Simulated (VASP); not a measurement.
# CrN2 (Pnnm) in VASP: reference runs

Reference runs on CrN2: the cell as given and a disturbed copy.

Everything below comes from runs of VASP 6.6.1. Logs are shortened: lines on timing, memory, paths and dates and some standing lists are left out, and cuts for length are marked.

## 1. The structure

Symmetry: Pnnm, No. 58, orthorhombic system. Conventional cell: a = 3.902 Å, b = 4.810 Å, c = 2.784 Å, α = 90.00°, β = 90.00°, γ = 90.00°. Cr (site symmetry 2/m) is surrounded by 6 N at 2.04 to 2.05 Å. N (site symmetry m) is surrounded by 1 N at 1.35 Å.

The cell comes from a database or a generator and needn't be the stable form of this composition.

## 2. Single point, PBE, collinear spin, ferromagnetic start

The input, INCAR:

```
ALGO = Normal
EDIFF = 1E-7
ENCUT = 520
GGA = PE
ISIF = 2
ISMEAR = -1
ISPIN = 2
LASPH = T
LCHARG = T
LELF = T
LMAXMIX = 4
LORBIT = 11
LREAL = F
LVHAR = T
LWAVE = F
MAGMOM = 3 3 0 0 0 0
NBANDS = 35
NELM = 120
PREC = Accurate
SIGMA = 0.05
```

The input, KPOINTS:

```
k-points
0
Gamma
  7 6 10
```

The input, POSCAR:

```
CrN2
1.0
    3.9017860000      0.0000000000      0.0000000000
    0.0000000000      4.8095120000      0.0000000000
    0.0000000000      0.0000000000      2.7841700000
Cr N
2 4
Direct
    0.0000000000      0.0000000000      0.0000000000
    0.5000000000      0.5000000000      0.5000000000
    0.8661700000      0.5887750000      0.0000000000
    0.1338300000      0.4112250000      0.0000000000
    0.3661700000      0.9112250000      0.5000000000
    0.6338300000      0.0887750000      0.5000000000
```

Potentials or basis: VASP PAW PBE potentials, release 64 (Cr_pv, N).

On the command line:

```sh
cat potpaw_PBE.64/Cr_pv/POTCAR potpaw_PBE.64/N/POTCAR > POTCAR
mpirun -np 1 vasp_std > vasp.out
```

OUTCAR:

```text
EDIFF = 1E-7
   ENCUT = 520
   GGA = PE
   ISIF = 2
   ISMEAR = -1
   ISPIN = 2
   LASPH = T
   LORBIT = 11
   LREAL = F
   NELM = 120
   PREC = Accurate

 ion  position               nearest neighbor table
   1  0.000  0.000  0.000-   5 2.04   6 2.04   5 2.04   6 2.04   3 2.05   4 2.05
   2  0.500  0.500  0.500-   3 2.04   4 2.04   3 2.04   4 2.04   5 2.05   6 2.05
   3  0.866  0.589  0.000-   4 1.35   2 2.04   2 2.04   1 2.05
   4  0.134  0.411  0.000-   3 1.35   2 2.04   2 2.04   1 2.05
   5  0.366  0.911  0.500-   6 1.35   1 2.04   1 2.04   2 2.05
   6  0.634  0.089  0.500-   5 1.35   1 2.04   1 2.04   2 2.05

  LATTYP: Found a simple orthorhombic cell.
 ALAT       =     2.7841700000
 B/A-ratio  =     1.4014180169
 C/A-ratio  =     1.7274491141

  Lattice vectors:

 A1 = (   0.0000000000,   0.0000000000,   2.7841700000)
 A2 = (   3.9017860000,   0.0000000000,   0.0000000000)
 A3 = (   0.0000000000,   4.8095120000,   0.0000000000)

Analysis of symmetry for initial positions (statically):
=====================================================================
 Subroutine PRICEL returns:
 Original cell was already a primitive cell.

 Routine SETGRP: Setting up the symmetry group for a
 simple orthorhombic supercell.

 Subroutine GETGRP returns: Found  8 space group operations
 (whereof  4 operations were pure point group operations)
 out of a pool of  8 trial point group operations.

The static configuration has the point symmetry C_2h.
 The point group associated with its full space group is D_2h.

Analysis of symmetry for dynamics (positions and initial velocities):
=====================================================================
 Subroutine PRICEL returns:
 Original cell was already a primitive cell.

 Routine SETGRP: Setting up the symmetry group for a
 simple orthorhombic supercell.

 Subroutine GETGRP returns: Found  8 space group operations
 (whereof  4 operations were pure point group operations)
 out of a pool of  8 trial point group operations.

The dynamic configuration has the point symmetry C_2h.
 The point group associated with its full space group is D_2h.

Analysis of structural, dynamic, and magnetic symmetry:
=====================================================================
 Subroutine PRICEL returns:
 Original cell was already a primitive cell.

 Routine SETGRP: Setting up the symmetry group for a
 simple orthorhombic supercell.

 Subroutine GETGRP returns: Found  8 space group operations
 (whereof  4 operations were pure point group operations)
 out of a pool of  8 trial point group operations.

The overall configuration has the point symmetry C_2h.
 The point group associated with its full space group is D_2h.

 Subroutine INISYM returns: Found  8 space group operations
[... 147 lines left out ...]
  ext. energy  EPLUGINS =         0.00000000
  ---------------------------------------------------
  free energy    TOTEN  =       -52.81545797 eV

  energy without entropy =      -52.80711444  energy(sigma->0) =      -52.81128620

 E-fermi :   8.1913     XC(G=0): -12.6503

 val. band max:        8.1874218535   @ k =   0.4286   0.3333   0.0000
 cond. band min:       8.2168408941   @ k =   0.0000   0.1667   0.4000
 fundamental gap:      0.0294190406
 Fermi energy:         8.1913229366

 spin component 1

 k-point     1 :       0.0000    0.0000    0.0000
  band No.  band energies     occupation
      1     -36.0377      1.00000
      2     -36.0009      1.00000
      3     -35.9341      1.00000
      4     -35.9176      1.00000
      5     -35.8883      1.00000
      6     -35.8769      1.00000
[... 877 lines left out ...]
     33      16.0108      0.00000
     34      16.7845      0.00000

 [... further k-points ...]

 spin component 2

 k-point     1 :       0.0000    0.0000    0.0000
  band No.  band energies     occupation
      1     -33.8451      1.00000
      2     -33.8322      1.00000
      3     -33.7497      1.00000
      4     -33.7385      1.00000
      5     -33.4314      1.00000
      6     -33.3957      1.00000
[... 877 lines left out ...]
     33      17.0551      0.00000
     34      17.2773      0.00000

 [... further k-points ...]

 [bands above 34 left out]

------------------------ aborting loop because EDIFF is reached ----------------------------------------

  FORCE on cell =-STRESS in cart. coord.  units (eV):
  Direction    XX          YY          ZZ          XY          YZ          ZX
  --------------------------------------------------------------------------------------
  -------------------------------------------------------------------------------------
  Total       -0.5448995     -0.2356101      0.1573976      0.0000000      0.0000000      0.0000000
  in kB      -16.7096272     -7.2251059      4.8266785      0.0000000      0.0000000      0.0000000
  external PRESSURE =      -6.3693515 kB  Pullay stress =       0.0000000 kB

 VOLUME and BASIS-vectors are now :
 -----------------------------------------------------------------------------
  energy-cutoff  :      520.00
  volume of cell :       52.25
      direct lattice vectors                 reciprocal lattice vectors
     3.901786000  0.000000000  0.000000000     0.256292887  0.000000000  0.000000000
     0.000000000  4.809512000  0.000000000     0.000000000  0.207921303  0.000000000
     0.000000000  0.000000000  2.784170000     0.000000000  0.000000000  0.359173470

 POSITION                                       TOTAL-FORCE (eV/Angst)
 -----------------------------------------------------------------------------------
      0.00000      0.00000      0.00000         0.000000      0.000000      0.000000
      1.95089      2.40476      1.39209         0.000000      0.000000      0.000000
      3.37961      2.83172      0.00000        -0.090976      0.026223      0.000000
      0.52218      1.97779      0.00000         0.090976     -0.026223      0.000000
      1.42872      4.38255      1.39209        -0.090976     -0.026223      0.000000
      2.47307      0.42696      1.39209         0.090976      0.026223      0.000000
 -----------------------------------------------------------------------------------
    total drift:                               -0.000000      0.000000      0.000000

  FREE ENERGIE OF THE ION-ELECTRON SYSTEM (eV)
  ---------------------------------------------------
  free  energy   TOTEN  =       -52.8154579730 eV

  energy  without entropy=      -52.8071144351  energy(sigma->0) =      -52.81128620

 total charge

# of ion       s       p       d       tot
------------------------------------------
    1        0.334   6.381   4.137  10.853
    2        0.334   6.381   4.137  10.853
    3        1.253   2.515   0.000   3.768
    4        1.253   2.515   0.000   3.768
    5        1.253   2.515   0.000   3.768
    6        1.253   2.515   0.000   3.768
--------------------------------------------------
tot          5.681  22.824   8.274  36.779

 magnetization (x)

# of ion       s       p       d       tot
------------------------------------------
    1        0.015   0.020   2.190   2.225
    2        0.015   0.020   2.190   2.225
    3       -0.004  -0.089   0.000  -0.092
    4       -0.004  -0.089   0.000  -0.092
    5       -0.004  -0.089   0.000  -0.092
    6       -0.004  -0.089   0.000  -0.092
--------------------------------------------------
tot          0.014  -0.315   4.381   4.080
```

OSZICAR:

```text
N       E                     dE             d eps       ncg     rms          rms(c)
DAV:   1     0.503674149600E+03    0.50367E+03   -0.23258E+04 13456   0.142E+03
DAV:   2    -0.205568324036E+02   -0.52423E+03   -0.48661E+03 13853   0.437E+02
DAV:   3    -0.635588759021E+02   -0.43002E+02   -0.41139E+02 16487   0.132E+02
DAV:   4    -0.645965752586E+02   -0.10377E+01   -0.10315E+01 15672   0.202E+01
DAV:   5    -0.646239110456E+02   -0.27336E-01   -0.27296E-01 18581   0.284E+00    0.352E+01
DAV:   6    -0.672774176240E+02   -0.26535E+01   -0.12632E+02 17878   0.828E+01    0.427E+01
DAV:   7    -0.529465371554E+02    0.14331E+02   -0.74580E+01 15624   0.796E+01    0.126E+01
DAV:   8    -0.527839180521E+02    0.16262E+00   -0.58979E+00 16154   0.150E+01    0.480E+00
DAV:   9    -0.528012473389E+02   -0.17329E-01   -0.40044E-01 17176   0.465E+00    0.220E+00
DAV:  10    -0.528149505520E+02   -0.13703E-01   -0.59748E-02 15596   0.154E+00    0.108E+00
DAV:  11    -0.528152203022E+02   -0.26975E-03   -0.94592E-03 16350   0.485E-01    0.439E-01
DAV:  12    -0.528154111709E+02   -0.19087E-03   -0.10153E-03 16201   0.306E-01    0.162E-01
DAV:  13    -0.528154508313E+02   -0.39660E-04   -0.42066E-04 17238   0.153E-01    0.661E-02
DAV:  14    -0.528154583491E+02   -0.75177E-05   -0.86767E-05 15786   0.658E-02    0.292E-02
DAV:  15    -0.528154581385E+02    0.21057E-06   -0.92704E-06 14926   0.231E-02    0.147E-02
DAV:  16    -0.528154578814E+02    0.25707E-06   -0.18464E-06 16560   0.111E-02    0.314E-03
DAV:  17    -0.528154579730E+02   -0.91611E-07   -0.24984E-07 10935   0.336E-03
   1 F= -.52815458E+02 E0= -.52811286E+02  d E =-.834354E-02  mag=     4.2506
```

Run time: 6.7 min. Hardware: 1 thread of Intel Xeon Platinum 8488C (Sapphire Rapids), shared host; peak memory 0.35 GiB.

Results:

- Free energy: -52.8155 eV
- Pressure: -0.6 GPa
- Largest force: 0.095 eV/Å
- Band gap on the k mesh: none (metal or under the smearing width)
- Net moment: 4.25 μB per cell
- Site moments: Cr +2.23; N -0.09 μB
- Valence electrons inside the program's atomic spheres: Cr 10.85; N 3.77

Forces on the atoms (eV/Å):
```
Cr   0.000  0.000  0.000
Cr   0.000  0.000  0.000
N   -0.091  0.026  0.000
N    0.091 -0.026  0.000
N   -0.091 -0.026  0.000
N    0.091  0.026  0.000
```

Stress tensor (GPa, compression positive):
```
-1.67  0.00  0.00
 0.00 -0.72  0.00
 0.00  0.00  0.48
```

Levels at points of the mesh, in eV from the Fermi level:
Spin up:
```
           k point  band 22  band 23  band 24  band 25  band 26  band 27
(0.00, 0.00, 0.00)    -1.15    -0.82    -0.76    -0.62    -0.53     3.07
(0.00, 0.50, 0.00)    -1.14    -0.35    -0.35     0.20     0.20     2.87
(0.00, 0.00, 0.50)    -1.14     0.42     0.42     0.64     0.64     2.64
(0.00, 0.50, 0.50)    -1.04    -0.04    -0.04     0.65     0.65     2.18
```
Spin down:
| k point | band 17 | band 18 | band 19 | band 20 | band 21 | band 22 | band 23 | band 24 |
| --- | --- | --- | --- | --- | --- | --- | --- | --- |
| (0.00, 0.00, 0.00) | -3.34 | -3.20 | -1.64 | -1.59 | 0.53 | 0.55 | 1.25 | 1.67 |
| (0.00, 0.50, 0.00) | -2.28 | -2.28 | -1.46 | -1.46 | 0.98 | 0.98 | 1.88 | 1.88 |
| (0.00, 0.00, 0.50) | -1.85 | -1.85 | -1.40 | -1.40 | 1.56 | 1.56 | 1.73 | 1.73 |
| (0.00, 0.50, 0.50) | -1.11 | -1.11 | -0.09 | -0.09 | 1.01 | 1.01 | 1.49 | 1.49 |

Caveat: only a ferromagnetic start was run, and an antiferromagnetic order may lie lower in energy. With open d or f shells a metallic result of PBE can be an artefact of self-interaction; +U or a hybrid may open a gap.

(Part 1 of 2 ends here.)
